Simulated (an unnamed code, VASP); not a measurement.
## YbS: VASP beside the unnamed code

Aim: how closely do two programs agree when they are given the same cell, functional and k mesh? The cell comes out of the VASP series on this material, whose earlier steps may have relaxed, scaled or displaced it; both programs get it as it stands.

Main program and level: unnamed code; plane waves, with VASP 6.6.1 beside it; relaxation of cell and atoms at LDA.

**1. Starting point**

It takes space group Fm-3m (No. 225, cubic). The conventional cell has a = 5.394 Å, b = 5.394 Å, c = 5.394 Å, α = 90.00°, β = 90.00°, γ = 90.00°. Nearest to Yb lie 6 S at 2.70 Å. Nearest to S lie 6 Yb at 2.70 Å. Farther neighbours and most contacts between anions are not listed.

**2. VASP: relaxation of cell and atoms, LDA**

The relaxed volume is the usual yardstick between codes: its relative difference is about their pressure difference at one cell divided by the bulk modulus.

Lines of VASP's logs that name or quote its potential files are left out.

INCAR reads:

```
SYSTEM = YbS
PREC = Accurate
ENCUT = 450
EDIFF = 1E-06
NELM = 150
ISMEAR = 0
SIGMA = 0.03
LREAL = .FALSE.
ALGO = Normal
GGA = CA
NBANDS = 39
ISPIN = 2
MAGMOM = 1 -1 0 0
LMAXMIX = 6
AMIX = 0.2
BMIX = 1E-04
AMIX_MAG = 0.8
BMIX_MAG = 1E-04
LORBIT = 11
LWAVE = .FALSE.
LCHARG = .FALSE.
KPAR = 4
IBRION = 2
NSW = 50
ISIF = 3
EDIFFG = -0.004
```

POSCAR reads:

```
YbS
1.0
    0.0000000000      2.6971434034      2.6971434034
    2.6971434034      0.0000000000      2.6971434034
    5.3939005502      5.3939005502      0.0003862565
Yb S
2 2
Direct
    0.5000000000      0.5000000000      0.2500000000
    0.5000000000      0.5000000000      0.7500000000
    0.0000000000      0.0000000000      0.0000000000
    0.0000000000      0.0000000000      0.5000000000
```

KPOINTS reads:

```
Automatic mesh
0
Gamma
6 6 6
0 0 0
```

Potentials, in the order of the species: Yb and S (PBE family, release 64).

Launch:

```bash
$ mpirun -np 4 vasp_std
```

Numbers of over 12 decimals in the logs are rounded to 6 here.

Output:

```text
[banner, memory and clock lines left out]
running    4 mpi-ranks, on    1 nodes
 distrk:  each k-point on    1 cores,    4 groups
 distr:  one band on    1 cores,    1 groups

 POSCAR found type information on POSCAR YbS
 POSCAR found :  2 types and       4 ions
|                                                                             |
|               ----> ADVICE to this user running VASP <----                  |
|                                                                             |
|     You enforced a specific xc type in the INCAR file but a different       |
|     [... a line on the potential file left out ...]
|     I HOPE YOU KNOW WHAT YOU ARE DOING!                                     |
|                                                                             |

 LDA part: xc-table for (Slater(with rela. corr.)+CA(PZ))
 , standard interpolation
 POSCAR, INCAR and KPOINTS ok, starting setup
 FFT: planning ... GRIDC
 FFT: planning ... GRID_SOFT
 FFT: planning ... GRID
 WAVECAR not read
 entering main loop
       N       E                     dE             d eps       ncg     rms          rms(c)
DAV:   1     0.426730266330E+03    0.42673E+03   -0.18317E+04  7787   0.852E+03
DAV:   2     0.605479281725E+02   -0.36618E+03   -0.34535E+03  7958   0.106E+03
DAV:   3    -0.112477048299E+02   -0.71796E+02   -0.69914E+02  7319   0.234E+02
DAV:   4    -0.234445846890E+02   -0.12197E+02   -0.12056E+02  9169   0.809E+01
DAV:   5    -0.267648844959E+02   -0.33203E+01   -0.33053E+01  9697   0.389E+01    0.465E+01
DAV:   6    -0.270355679091E+02   -0.27068E+00   -0.55707E+00  9600   0.436E+01    0.354E+01
DAV:   7    -0.277010593299E+02   -0.66549E+00   -0.96752E+00  8336   0.663E+01    0.280E+01
DAV:   8    -0.270166865999E+02    0.68437E+00   -0.42930E+00  7216   0.828E+01    0.121E+01
DAV:   9    -0.269537084521E+02    0.62978E-01   -0.16475E+00  9024   0.293E+01    0.860E+00
DAV:  10    -0.269547529220E+02   -0.10445E-02   -0.23577E-01  9688   0.105E+01    0.768E+00
DAV:  11    -0.269559150127E+02   -0.11621E-02   -0.16108E-01  9648   0.231E+00    0.568E+00
DAV:  12    -0.269474633133E+02    0.84517E-02   -0.93818E-02  8520   0.201E+01    0.337E+00
DAV:  13    -0.269385366772E+02    0.89266E-02   -0.44937E-02  8296   0.541E+00    0.298E+00
DAV:  14    -0.269388388275E+02   -0.30215E-03   -0.85016E-03  9176   0.347E+00    0.331E+00
[...]
DAV:  25    -0.269405547839E+02    0.13921E-03   -0.16546E-04  9202   0.247E-01    0.130E+00
DAV:  26    -0.269405273737E+02    0.27410E-04   -0.13163E-04  9200   0.179E-01    0.327E-01
DAV:  27    -0.269405283236E+02   -0.94985E-06   -0.34739E-05  8488   0.226E-01    0.557E-01
DAV:  28    -0.269405374520E+02   -0.91285E-05   -0.16488E-05  7216   0.583E-02    0.743E-01
DAV:  29    -0.269405319387E+02    0.55134E-05   -0.14092E-06  3930   0.977E-02    0.647E-01
DAV:  30    -0.269405230996E+02    0.88390E-05   -0.10931E-05  6504   0.101E-01    0.451E-01
DAV:  31    -0.269405197073E+02    0.33923E-05   -0.14337E-05  7313   0.889E-02    0.134E-01
DAV:  32    -0.269405198321E+02   -0.12479E-06   -0.45577E-06  5092   0.391E-02
   1 F= -.26940520E+02 E0= -.26940149E+02  d E =-.269405E+02  mag=    -0.0000
[...]
2 F= -.26940646E+02 E0= -.26940279E+02  d E =-.126482E-03  mag=     0.0000
[...]
3 F= -.26939454E+02 E0= -.26939098E+02  d E =0.106561E-02  mag=     0.0000
[...]
4 F= -.26940636E+02 E0= -.26940268E+02  d E =-.115777E-03  mag=     0.0000
[...]
5 F= -.26940287E+02 E0= -.26939925E+02  d E =0.232494E-03  mag=     0.0000
 curvature:  -0.69 expect dE=-0.244E-03 dE for cont linesearch -0.186E-03
 ZBRENT: interpolating
 opt :   2.3999  next Energy=   -26.940316 (dE= 0.204E-03)
 bond charge predicted
       N       E                     dE             d eps       ncg     rms          rms(c)
DAV:   1    -0.269418990809E+02   -0.16111E-02   -0.59739E-03  8640   0.253E+00    0.752E-01
DAV:   2    -0.269414551179E+02    0.44396E-03   -0.12085E-02  6898   0.362E+00    0.471E-01
DAV:   3    -0.269405052415E+02    0.94988E-03   -0.33894E-03  7324   0.199E+00    0.207E-01
DAV:   4    -0.269403870826E+02    0.11816E-03   -0.27996E-04  9068   0.322E-01    0.661E-02
DAV:   5    -0.269403820423E+02    0.50403E-05   -0.98012E-05  9408   0.122E-01    0.128E-01
DAV:   6    -0.269403809587E+02    0.10836E-05   -0.17577E-05  8894   0.808E-02    0.128E-01
DAV:   7    -0.269403853080E+02   -0.43493E-05   -0.29072E-05  8969   0.781E-02    0.420E-02
DAV:   8    -0.269403861396E+02   -0.83155E-06   -0.11768E-05  6240   0.384E-02    0.394E-02
DAV:   9    -0.269403862559E+02   -0.11637E-06   -0.20871E-06  5657   0.125E-02
   6 F= -.26940386E+02 E0= -.26940024E+02  d E =0.133576E-03  mag=    -0.0000
 curvature:  -0.11 expect dE=-0.219E-06 dE for cont linesearch -0.120E-06
 trial: gam=-0.06725 g(F)=  0.351E-56 g(S)=  0.204E-05 ort = 0.143E-04 (trialstep = 0.128E+01)
 search vector abs. value=  0.944E-06
 reached required accuracy - stopping structural energy minimisation
```

OUTCAR, selected parts (step 2):

```text
ion  position               nearest neighbor table
   1  0.500  0.500  0.250-   3 2.70   4 2.70   3 2.70   4 2.70   3 2.70   4 2.70
   2  0.500  0.500  0.750-   3 2.70   4 2.70   3 2.70   4 2.70   4 2.70   3 2.70
   3  0.000  0.000  0.000-   1 2.70   2 2.70   1 2.70   2 2.70   2 2.70   1 2.70
   4  0.000  0.000  0.500-   1 2.70   2 2.70   1 2.70   2 2.70   1 2.70   2 2.70

  LATTYP: Found a trigonal (rhomboedric) cell.
 ALAT       =     6.6059943509
 COS(alpha) =     0.8333015046

 Subroutine GETGRP returns: Found 12 space group operations
 (whereof 12 operations were pure point group operations)

The static configuration has the point symmetry D_3d.

 Found     32 irreducible k-points:

   k-points           NKPTS =     32   k-points in BZ     NKDIM =     32   number of bands    NBANDS=     39

   dimension x,y,z NGX =    28 NGY =   28 NGZ =   54
   dimension x,y,z NGXF=    56 NGYF=   56 NGZF=  108

   ENCUT  =  450.0 eV  33.07 Ry    5.75 a.u.   6.60  6.60 13.19*2*pi/ulx,y,z

   NELECT =      60.0000    total number of electrons

 k-points in reciprocal lattice and weights: Automatic mesh
   0.00000000  0.00000000  0.00000000       0.005
   0.16666667  0.00000000 -0.00000000       0.028
   0.33333333  0.00000000 -0.00000000       0.028
   0.50000000  0.00000000 -0.00000000       0.014
   0.16666667  0.16666667 -0.00000000       0.028
   0.33333333  0.16666667 -0.00000000       0.056
   0.50000000  0.16666667 -0.00000000       0.056
  -0.33333333  0.16666667  0.00000000       0.056
  -0.16666667  0.16666667  0.00000000       0.028
[...]
0.00000000  0.00000000  0.50000000       0.005
   0.50000000  0.00000000  0.50000000       0.014

 average (electrostatic) potential at core
       1 -31.4703       2 -31.4703       3 -86.9631       4 -86.9631

 E-fermi :   4.9208

 spin component 1
 k-point     1 :       0.0000    0.0000    0.0000
  band No.  band energies     occupation
    ...
     23       4.6638      1.00000
     24       4.6705      1.00000
     25       4.6705      1.00000
     26       4.6765      1.00000
     27       4.6810      1.00000
     28       5.0763      0.00000
     29       5.0763      0.00000
     30       5.0779      0.00000
     31       6.4363      0.00000
     32       6.4363      0.00000
    ...

 k-point     2 :       0.1667    0.0000   -0.0000
  band No.  band energies     occupation
    ...
     26       4.6724      1.00000
     27       4.6886      1.00000
     28       4.7613      1.00000
     29       4.8033      1.00000
     30       4.8046      1.00000
     31       6.7141      0.00000
     32       7.0886      0.00000
     33       7.1025      0.00000
     34       7.2989      0.00000
     35       8.7547      0.00000
    ...

 k-point     3 :       0.3333    0.0000   -0.0000
  band No.  band energies     occupation
    ...
     26       4.6389      1.00000
     27       4.6669      1.00000
     28       4.6698      1.00000
     29       4.6746      1.00000
     30       4.7759      1.00000
     31       5.3988      0.00000
     32       7.4058      0.00000
     33       8.6589      0.00000
     34       8.6739      0.00000
     35       9.7278      0.00000
    ...

 k-point     4 :       0.5000    0.0000   -0.0000
  band No.  band energies     occupation
    ...
     27       4.6657      1.00000
     28       4.6660      1.00000
     29       4.6757      1.00000
     30       4.8613      0.99748
     31       4.8633      0.99664
     32       8.4841      0.00000
     33       8.5507      0.00000
     34       9.0843      0.00000
     35       9.7501      0.00000
     36      10.1763      0.00000
    ...

 k-point     5 :       0.1667    0.1667   -0.0000
  band No.  band energies     occupation
    ...
     26       4.6665      1.00000
     27       4.6786      1.00000
     28       4.7054      1.00000
     29       4.8912      0.91861
     30       4.8914      0.91717
     31       5.6645      0.00000
     32       7.8114      0.00000
     33       7.8850      0.00000
     34       7.9435      0.00000
     35       8.0243      0.00000
    ...

 k-point     6 :       0.3333    0.1667   -0.0000
  band No.  band energies     occupation
    ...
     26       4.6365      1.00000
     27       4.6738      1.00000
     28       4.6987      1.00000
     29       4.7127      1.00000
     30       4.7559      1.00000
     31       5.9900      0.00000
     32       6.4436      0.00000
     33       8.8570      0.00000
     34       8.9521      0.00000
     35       9.0898      0.00000
    ...

  Total       -0.0068283     -0.0068283     -0.0068283      0.0022194     -0.0022194     -0.0022194
  in kB       -0.1402351     -0.1402351     -0.1402351      0.0455801     -0.0455801     -0.0455801
  external PRESSURE =      -0.1402351 kB  Pullay stress =       0.0000000 kB

  energy-cutoff  :      450.00
  volume of cell :       78.01
      direct lattice vectors                 reciprocal lattice vectors
     0.000000000  2.693033088  2.693033088    -0.185752166  0.185576357  0.185752166
     2.693033088  0.000000000  2.693033088     0.185576357 -0.185752166  0.185752166
     5.380973227  5.380973227  0.005092949     0.092963988  0.092963988 -0.092963988

 POSITION                                       TOTAL-FORCE (eV/Angst)
 -----------------------------------------------------------------------------------
      2.69176      2.69176      2.69431        -0.000000      0.000000     -0.000000
      5.38225      5.38225      2.69685         0.000000     -0.000000     -0.000000
      0.00000      0.00000      0.00000        -0.000000      0.000000      0.000000
      2.69049      2.69049      0.00255        -0.000000      0.000000      0.000000
 -----------------------------------------------------------------------------------
    total drift:                                0.000000      0.000000      0.000000

  FREE ENERGIE OF THE ION-ELECTRON SYSTEM (eV)
  ---------------------------------------------------
  free  energy   TOTEN  =       -26.9403862559 eV

  energy  without entropy=      -26.9396614714  energy(sigma->0) =      -26.94002386

 reached required accuracy - stopping structural energy minimisation

 total charge
# of ion       s       p       d       f       tot
--------------------------------------------------
    1        2.120   6.049   0.497  13.575  22.241
    2        2.120   6.049   0.497  13.575  22.241
    3        1.305   2.466   0.000   0.000   3.771
    4        1.305   2.466   0.000   0.000   3.771
--------------------------------------------------
tot          6.850  17.030   0.994  27.151  52.025

 magnetization (x)
# of ion       s       p       d       f       tot
--------------------------------------------------
    1       -0.000  -0.000  -0.000  -0.000  -0.000
    2        0.000   0.000   0.000   0.000   0.000
    3        0.000   0.000   0.000   0.000   0.000
    4        0.000   0.000   0.000   0.000   0.000
--------------------------------------------------
tot          0.000   0.000   0.000   0.000   0.000

[... 1 further part left out ...]
```

CONTCAR:

```
YbS
   1.00000000000000
     0.0000000000000709    2.6930330879257767    2.6930330879256350
     2.6930330879257767    0.0000000000000708    2.6930330879256350
     5.3809732271501556    5.3809732271501556    0.0050929486016907
  Yb              S
     2     2
Direct
     0.5000000000000000    0.5000000000000000    0.2500000000000000
     0.5000000000000000    0.5000000000000000    0.7500000000000000
     0.0000000000000000    0.0000000000000000    0.0000000000000000
     0.0000000000000000    0.0000000000000000    0.5000000000000000
```

Without U or exact exchange the f electrons of Yb come out too delocalised, which can shrink the cell and pin f bands at the Fermi level. The PAW data sets were made with PBE, a small mismatch for LDA.

[end of part 1 of 2]

[Lines on the potential files, build, host, timing and source positions are cut from VASP's logs without a mark.]

[Logs are printed without paths, hosts, clocks, repeated set-up lines and the standing remarks that a program may print on its own settings, such as how far it seeks lower states.]

[Hosts, paths, dates, database ids (printed as entryN), source tags and the programs' standing remarks are cut or masked in the printed files.]
